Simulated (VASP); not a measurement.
# HfO2 with LDA: from relaxation to properties, part 7 of 8

What structure does HfO2 take at this level, and what are its properties? The start is a cell from a database of measured crystal structures.

VASP 6.6.1, plane waves and PAW; the level of theory is named at each step.

Still holding for the runs below: Spin-orbit coupling is off here; with elements this heavy it splits and shifts levels by tenths of an eV or more.

So far, gap on the k-mesh (eV): step 2 (relaxing cell and atoms (LDA)) 3.99; step 6 (density of states (LDA)) 3.96; step 7 (vibrations at Γ (LDA)) 3.99.

## Step 9: Band structure (TB-mBJ)

This step: TB-mBJ; plane waves and PAW (Hf_pv, O) (VASP 6.6.1).

Levels along the symmetry lines show where the bands peak and cross; KPOINTS_OPT computes them in the converged potential. TB-mBJ is a local potential fitted to gaps: it costs far less than a hybrid but gives no energy.

INCAR reads:

```
SYSTEM = HfO2
PREC = Accurate
ENCUT = 520
EDIFF = 1E-06
NELM = 150
ISMEAR = 0
SIGMA = 0.05
LREAL = .FALSE.
ALGO = Normal
METAGGA = MBJ
LASPH = .TRUE.
NBANDS = 72
LORBIT = 11
LWAVE = .FALSE.
LCHARG = .FALSE.
KPAR = 8
```

POSCAR reads:

```
HfO2
1.0
    5.0336813413      0.0000000000     -0.0097849108
    0.0000000000      5.1235478694      0.0000000000
   -0.8545688471      0.0000000000      5.1268384580
Hf O
4 8
Direct
    0.2778888584      0.0425467018      0.2080372774
    0.7221111416      0.5425467018      0.2919627226
    0.7221111416      0.9574532982      0.7919627226
    0.2778888584      0.4574532982      0.7080372774
    0.4463862549      0.7584811642      0.4815818632
    0.5536137451      0.2584811642      0.0184181368
    0.5536137451      0.2415188358      0.5184181368
    0.4463862549      0.7415188358      0.9815818632
    0.0728063666      0.3405070174      0.3380925450
    0.9271936334      0.8405070174      0.1619074550
    0.9271936334      0.6594929826      0.6619074550
    0.0728063666      0.1594929826      0.8380925450
```

KPOINTS reads:

```
Automatic mesh
0
Gamma
5 5 5
0 0 0
```

KPOINTS_OPT reads:

```
Line mode
12
Line-mode
Reciprocal
  0.00000000   0.00000000   0.00000000 GAMMA
  0.00000000   0.00000000   0.50000000 Y

  0.00000000   0.00000000   0.50000000 Y
 -0.43139056   0.00000000   0.57409106 H

 -0.43139056   0.00000000   0.57409106 H
 -0.50000000   0.00000000   0.50000000 C

 -0.50000000   0.00000000   0.50000000 C
 -0.50000000   0.50000000   0.50000000 E

 -0.50000000   0.50000000   0.50000000 E
 -0.56860944   0.50000000   0.42590894 M1

 -0.56860944   0.50000000   0.42590894 M1
 -0.50000000   0.50000000   0.00000000 A

 -0.50000000   0.50000000   0.00000000 A
 -0.50000000   0.00000000   0.00000000 X

 -0.50000000   0.00000000   0.00000000 X
 -0.56860944   0.00000000   0.42590894 H1

 -0.43139056   0.50000000   0.57409106 M
  0.00000000   0.50000000   0.50000000 D

  0.00000000   0.50000000   0.50000000 D
  0.00000000   0.50000000   0.00000000 Z

  0.00000000   0.00000000   0.50000000 Y
  0.00000000   0.50000000   0.50000000 D
```

The projector-augmented-wave data sets are Hf_pv and O (LDA family, release 64).

Started as:

```
mpirun -np 8 vasp_std
```

Output:

```text
[banner, memory and clock lines left out]
running    8 mpi-ranks, on    1 nodes
 distrk:  each k-point on    1 cores,    8 groups
 distr:  one band on    1 cores,    1 groups

 POSCAR found type information on POSCAR HfO
 POSCAR found :  2 types and      12 ions
 [... a notice as in an earlier step ...]

|                                                                             |
|               ----> ADVICE to this user running VASP <----                  |
|                                                                             |
|     You enforced a specific xc type in the INCAR file but a different       |
|     [... a line on the potential file left out ...]
|     I HOPE YOU KNOW WHAT YOU ARE DOING!                                     |
|                                                                             |

 LDA part: xc-table for (None), standard interpolation
 POSCAR, INCAR and KPOINTS ok, starting setup
 FFT: planning ... GRIDC
 FFT: planning ... GRID_SOFT
 FFT: planning ... GRID
 WAVECAR not read
 entering main loop
       N       E                     dE             d eps       ncg     rms          rms(c)
DAV:   1    -0.383752950483E+03   -0.38375E+03   -0.47874E+04  5616   0.123E+03
DAV:   2    -0.100484114278E+04   -0.62109E+03   -0.58995E+03  6536   0.344E+02
DAV:   3    -0.103863697608E+04   -0.33796E+02   -0.33543E+02  6856   0.707E+01
DAV:   4    -0.103898366021E+04   -0.34668E+00   -0.34639E+00  6576   0.745E+00
DAV:   5    -0.103898903680E+04   -0.53766E-02   -0.53759E-02  7120   0.855E-01    0.128E+02
DAV:   6    -0.102622591583E+04    0.12763E+02   -0.11375E+02  6136   0.558E+01    0.857E+01
DAV:   7    -0.102730150339E+04   -0.10756E+01   -0.20199E+01  6496   0.193E+01    0.395E+01
DAV:   8    -0.101720009658E+04    0.10101E+02   -0.14317E+01  6360   0.157E+01    0.697E+00
DAV:   9    -0.101767379338E+04   -0.47370E+00   -0.81823E+00  5992   0.110E+01    0.383E+00
DAV:  10    -0.101572018337E+04    0.19536E+01   -0.19263E+00  5664   0.563E+00    0.154E+00
DAV:  11    -0.101493305560E+04    0.78713E+00   -0.47483E-01  5632   0.296E+00    0.139E+00
DAV:  12    -0.101439799876E+04    0.53506E+00   -0.40336E-02  6352   0.115E+00    0.114E+00
DAV:  13    -0.101424740393E+04    0.15059E+00   -0.12354E-02  6048   0.524E-01    0.777E-01
DAV:  14    -0.101367236358E+04    0.57504E+00   -0.13163E-02  6664   0.512E-01    0.313E-01
DAV:  15    -0.101360494156E+04    0.67422E-01   -0.74100E-03  6192   0.347E-01    0.414E-01
DAV:  16    -0.101346432819E+04    0.14061E+00   -0.14305E-03  6408   0.169E-01    0.273E-01
DAV:  17    -0.101343267804E+04    0.31650E-01   -0.80126E-04  5880   0.117E-01    0.283E-01
DAV:  18    -0.101316368832E+04    0.26899E+00   -0.36361E-03  6352   0.253E-01    0.784E-02
DAV:  19    -0.101307103148E+04    0.92657E-01   -0.20496E-03  6232   0.183E-01    0.922E-02
DAV:  20    -0.101288474189E+04    0.18629E+00   -0.16163E-03  6488   0.176E-01    0.572E-02
DAV:  21    -0.101285166905E+04    0.33073E-01   -0.96108E-04  6128   0.122E-01    0.152E-02
DAV:  22    -0.101288554165E+04   -0.33873E-01   -0.27449E-04  5712   0.644E-02    0.666E-03
DAV:  23    -0.101289425010E+04   -0.87085E-02   -0.30402E-05  6648   0.212E-02    0.668E-03
DAV:  24    -0.101291252316E+04   -0.18273E-01   -0.17840E-05  6336   0.170E-02    0.112E-02
DAV:  25    -0.101291724570E+04   -0.47225E-02   -0.11082E-05  6232   0.129E-02    0.741E-03
DAV:  26    -0.101291769904E+04   -0.45334E-03   -0.91742E-07  3872   0.441E-03    0.860E-03
DAV:  27    -0.101291158210E+04    0.61169E-02   -0.18139E-06  4368   0.605E-03    0.419E-03
DAV:  28    -0.101291002457E+04    0.15575E-02   -0.10632E-06  2928   0.468E-03    0.442E-03
DAV:  29    -0.101290872633E+04    0.12982E-02   -0.13444E-07  2896   0.208E-03    0.339E-03
DAV:  30    -0.101290736445E+04    0.13619E-02   -0.24013E-07  2904   0.207E-03    0.251E-03
[...]
DAV:  35    -0.101290364290E+04    0.37645E-03   -0.11812E-08  2896   0.593E-04    0.799E-04
DAV:  36    -0.101290297782E+04    0.66508E-03   -0.25667E-08  2904   0.657E-04    0.461E-04
DAV:  37    -0.101290238278E+04    0.59504E-03   -0.25823E-08  2888   0.718E-04    0.245E-04
DAV:  38    -0.101290192565E+04    0.45713E-03   -0.94168E-09  2880   0.464E-04    0.110E-04
DAV:  39    -0.101290181903E+04    0.10663E-03   -0.17491E-09  2872   0.212E-04    0.860E-05
DAV:  40    -0.101290192988E+04   -0.11085E-03   -0.13928E-09  2880   0.159E-04    0.132E-04
DAV:  41    -0.101290192110E+04    0.87807E-05   -0.40600E-10  2872   0.874E-05    0.970E-05
DAV:  42    -0.101290188033E+04    0.40774E-04   -0.23694E-10  2880   0.615E-05    0.852E-05
DAV:  43    -0.101290177694E+04    0.10338E-03   -0.63384E-10  2864   0.109E-04    0.459E-05
DAV:  44    -0.101290175647E+04    0.20475E-04   -0.32907E-10  2856   0.869E-05    0.303E-05
DAV:  45    -0.101290175495E+04    0.15130E-05   -0.59157E-11  2856   0.371E-05    0.246E-05
DAV:  46    -0.101290175407E+04    0.88677E-06   -0.12554E-11  2856   0.143E-05
   1 F= -.10129018E+04 E0= -.10129018E+04  d E =-.827109E-18
 Start KPOINTS_OPT (optional k-point list driver)
k-point batch [1-39\132]
       N       E                     dE             ncg
DAV:   1    -0.158469414614E+04   -0.67571E+05     5616
DAV:   2    -0.257785783199E+05   -0.24194E+05     6432
DAV:   3    -0.270914721632E+05   -0.13129E+04     6784
DAV:   4    -0.271078693911E+05   -0.16397E+02     6592
DAV:   5    -0.271080718789E+05   -0.20249E+00     6632
DAV:   6    -0.271080756152E+05   -0.37363E-02     6608
DAV:   7    -0.271080757009E+05   -0.85750E-04     6504
DAV:   8    -0.271080757029E+05   -0.19694E-05     4952
DAV:   9    -0.271080757032E+05   -0.26908E-06     4320
[...]
k-point batch [118-132\132]
       N       E                     dE             ncg
DAV:   1     0.536223144179E+05   -0.28996E+05     2160
DAV:   2     0.443323700433E+05   -0.92899E+04     2504
DAV:   3     0.438301189073E+05   -0.50225E+03     2560
DAV:   4     0.438240100792E+05   -0.61088E+01     2608
DAV:   5     0.438239343374E+05   -0.75742E-01     2568
DAV:   6     0.438239329243E+05   -0.14132E-02     2536
DAV:   7     0.438239328912E+05   -0.33056E-04     2576
DAV:   8     0.438239328905E+05   -0.76588E-06     1936
```

Run time: 2.4 min. Hardware: 8 MPI ranks of Intel Xeon 6975P-C (Granite Rapids), shared host; peak memory 5.3 GiB; 19 min of CPU time.

From OUTCAR (step 9):

```text
   NELECT =      88.0000    total number of electrons

 E-fermi :   4.7796

 k-point     1 :       0.0000    0.0000    0.0000
  band No.  band energies     occupation
    ...
     40       3.5558      2.00000
     41       3.8192      2.00000
     42       3.9103      2.00000
     43       4.2030      2.00000
     44       4.4913      2.00000
     45      10.8151      0.00000
     46      11.3264      0.00000
     47      11.4755      0.00000
     48      11.7539      0.00000
     49      11.8880      0.00000
    ...

  Total      -84.9581631    -86.4014998    -85.6546979      0.0000000      0.0000000     -1.3632367
  in kB    -1029.7938352  -1047.2887900  -1038.2366642      0.0000000      0.0000000    -16.5240477
  external PRESSURE =   -1038.4397631 kB  Pullay stress =       0.0000000 kB

 POSITION                                       TOTAL-FORCE (eV/Angst)
 -----------------------------------------------------------------------------------
      1.22102      0.21799      1.06385        -0.207197      0.003903     -0.421119
      3.38538      2.77976      1.48978         0.207197      0.003903      0.421119
      2.95809      4.90556      4.05320         0.207197     -0.003903      0.421119
      0.79374      2.34378      3.62727        -0.207197     -0.003903     -0.421119
      1.83542      3.88611      2.46462        -0.507692     -0.105819      0.191851
      2.77098      1.32434      0.08901         0.507692     -0.105819     -0.191851
      2.34369      1.23743      2.65243         0.507692      0.105819     -0.191851
      1.40814      3.79921      5.02804        -0.507692      0.105819      0.191851
      0.07756      1.74460      1.73263         0.141130      0.027413     -0.403785
      4.52884      4.30638      0.82100        -0.141130      0.027413      0.403785
      4.10155      3.37894      3.38442        -0.141130     -0.027413      0.403785
     -0.34972      0.81717      4.29605         0.141130     -0.027413     -0.403785
 -----------------------------------------------------------------------------------
    total drift:                                0.000000     -0.000000     -0.000000

  FREE ENERGIE OF THE ION-ELECTRON SYSTEM (eV)
  ---------------------------------------------------
  free  energy   TOTEN  =     -1012.9017540674 eV

  energy  without entropy=    -1012.9017540674  energy(sigma->0) =    -1012.90175407

[... 9 parts as in an earlier step ...]

[... 8 further parts left out ...]
```

This functional is a potential without an energy, so its energies, forces and stress mean nothing and are not read. The PAW data sets were made with LDA, a small mismatch for this functional.

Numbers from this step:

* SCF cycles: 46
* bands: 72
* irreducible k-points: 39
* Fermi energy: 4.780 eV
* least gap on mesh and path: 5.735 eV
* least direct gap on mesh and path: 5.802 eV
* conduction bottom at k: -0.5, 0, 0
* least direct gap at k: -0.5125, 0, 0.07744

Electronic bands along the path, in eV, zero at the valence-band top; v1 is the highest filled band, c1 the lowest empty one:

```tsv
point	v4	v3	v2	v1	c1	c2	c3	c4
Γ	-0.67	-0.58	-0.29	0.00	6.32	6.84	6.98	7.26
0.55 of the way	-0.81	-0.62	-0.47	-0.21	6.40	6.65	6.82	7.22
Y	-0.95	-0.95	-0.46	-0.46	6.49	6.49	6.94	6.94
0.55 of the way	-1.04	-0.72	-0.44	-0.41	6.20	6.42	6.90	7.04
H	-1.15	-0.72	-0.59	-0.30	6.02	6.26	7.08	7.19
0.55 of the way	-1.11	-0.88	-0.50	-0.37	6.07	6.18	7.12	7.16
C	-1.01	-1.01	-0.43	-0.43	6.13	6.13	7.14	7.14
0.55 of the way	-0.87	-0.87	-0.61	-0.61	6.21	6.21	7.13	7.13
E	-1.11	-1.11	-0.72	-0.72	6.37	6.37	7.04	7.04
0.55 of the way	-1.11	-1.11	-0.72	-0.72	6.37	6.37	7.05	7.05
M1	-1.10	-1.10	-0.71	-0.71	6.37	6.37	7.07	7.07
0.55 of the way	-1.12	-1.12	-0.70	-0.70	6.39	6.39	7.04	7.04
A	-1.08	-1.08	-0.63	-0.63	6.40	6.40	7.02	7.02
0.55 of the way	-0.89	-0.67	-0.63	-0.28	5.98	6.45	7.08	7.18
X	-0.84	-0.63	-0.41	-0.07	5.73	6.85	6.95	7.00
0.45 of the way	-0.95	-0.91	-0.47	-0.05	5.80	6.67	6.94	7.15
H1	-1.15	-0.72	-0.59	-0.30	6.02	6.26	7.08	7.19
jump to M	-1.10	-1.10	-0.71	-0.71	6.37	6.37	7.07	7.07
0.45 of the way	-1.01	-1.01	-0.65	-0.65	6.44	6.44	7.19	7.19
D	-0.88	-0.88	-0.69	-0.69	6.64	6.64	6.98	6.98
0.55 of the way	-0.84	-0.84	-0.58	-0.58	6.66	6.66	7.15	7.15
Z	-0.82	-0.82	-0.53	-0.53	6.67	6.67	7.30	7.30
jump to Y	-0.95	-0.95	-0.46	-0.46	6.49	6.49	6.94	6.94
0.55 of the way	-0.82	-0.82	-0.61	-0.61	6.57	6.57	7.06	7.06
D	-0.88	-0.88	-0.69	-0.69	6.64	6.64	6.98	6.98
```

Of the projections kept (Hf, O), the largest for each band there; the rest of the weight can lie on other orbitals:

```tsv
point	v4	v3	v2	v1	c1	c2	c3	c4
Γ	O 0.92	O 0.90	O 0.91	O 1.00	Hf 0.97	Hf 0.99	Hf 0.87	Hf 0.89
Y	O 0.90	O 0.90	O 0.94	O 0.94	Hf 0.89	Hf 0.89	Hf 0.96	Hf 0.96
H	O 0.83	O 0.88	O 0.94	O 0.95	Hf 0.92	Hf 0.92	Hf 0.89	Hf 0.87
C	O 0.87	O 0.87	O 0.94	O 0.94	Hf 0.92	Hf 0.92	Hf 0.88	Hf 0.88
E	O 0.84	O 0.84	O 0.88	O 0.88	Hf 0.89	Hf 0.89	Hf 0.94	Hf 0.94
M1	O 0.84	O 0.84	O 0.89	O 0.89	Hf 0.89	Hf 0.89	Hf 0.94	Hf 0.94
```

The gap moves by +1.81 eV against LDA.

(Continued in part 8 of 8.)

[Lines on the potential files, build, host, timing and source positions are cut from VASP's logs without a mark.]

[Logs are printed without paths, hosts, clocks, repeated set-up lines and the standing remarks that a program may print on its own settings, such as how far it seeks lower states.]

[Hosts, paths, dates, database ids (printed as entryN), source tags and the programs' standing remarks are cut or masked in the printed files.]

[A measured line is paired with the nearest computed mode of its activity, which favours agreement.]

[In band tables of VASP the shares of atoms and orbitals are scaled to a sum of 1 inside the atoms' spheres.]
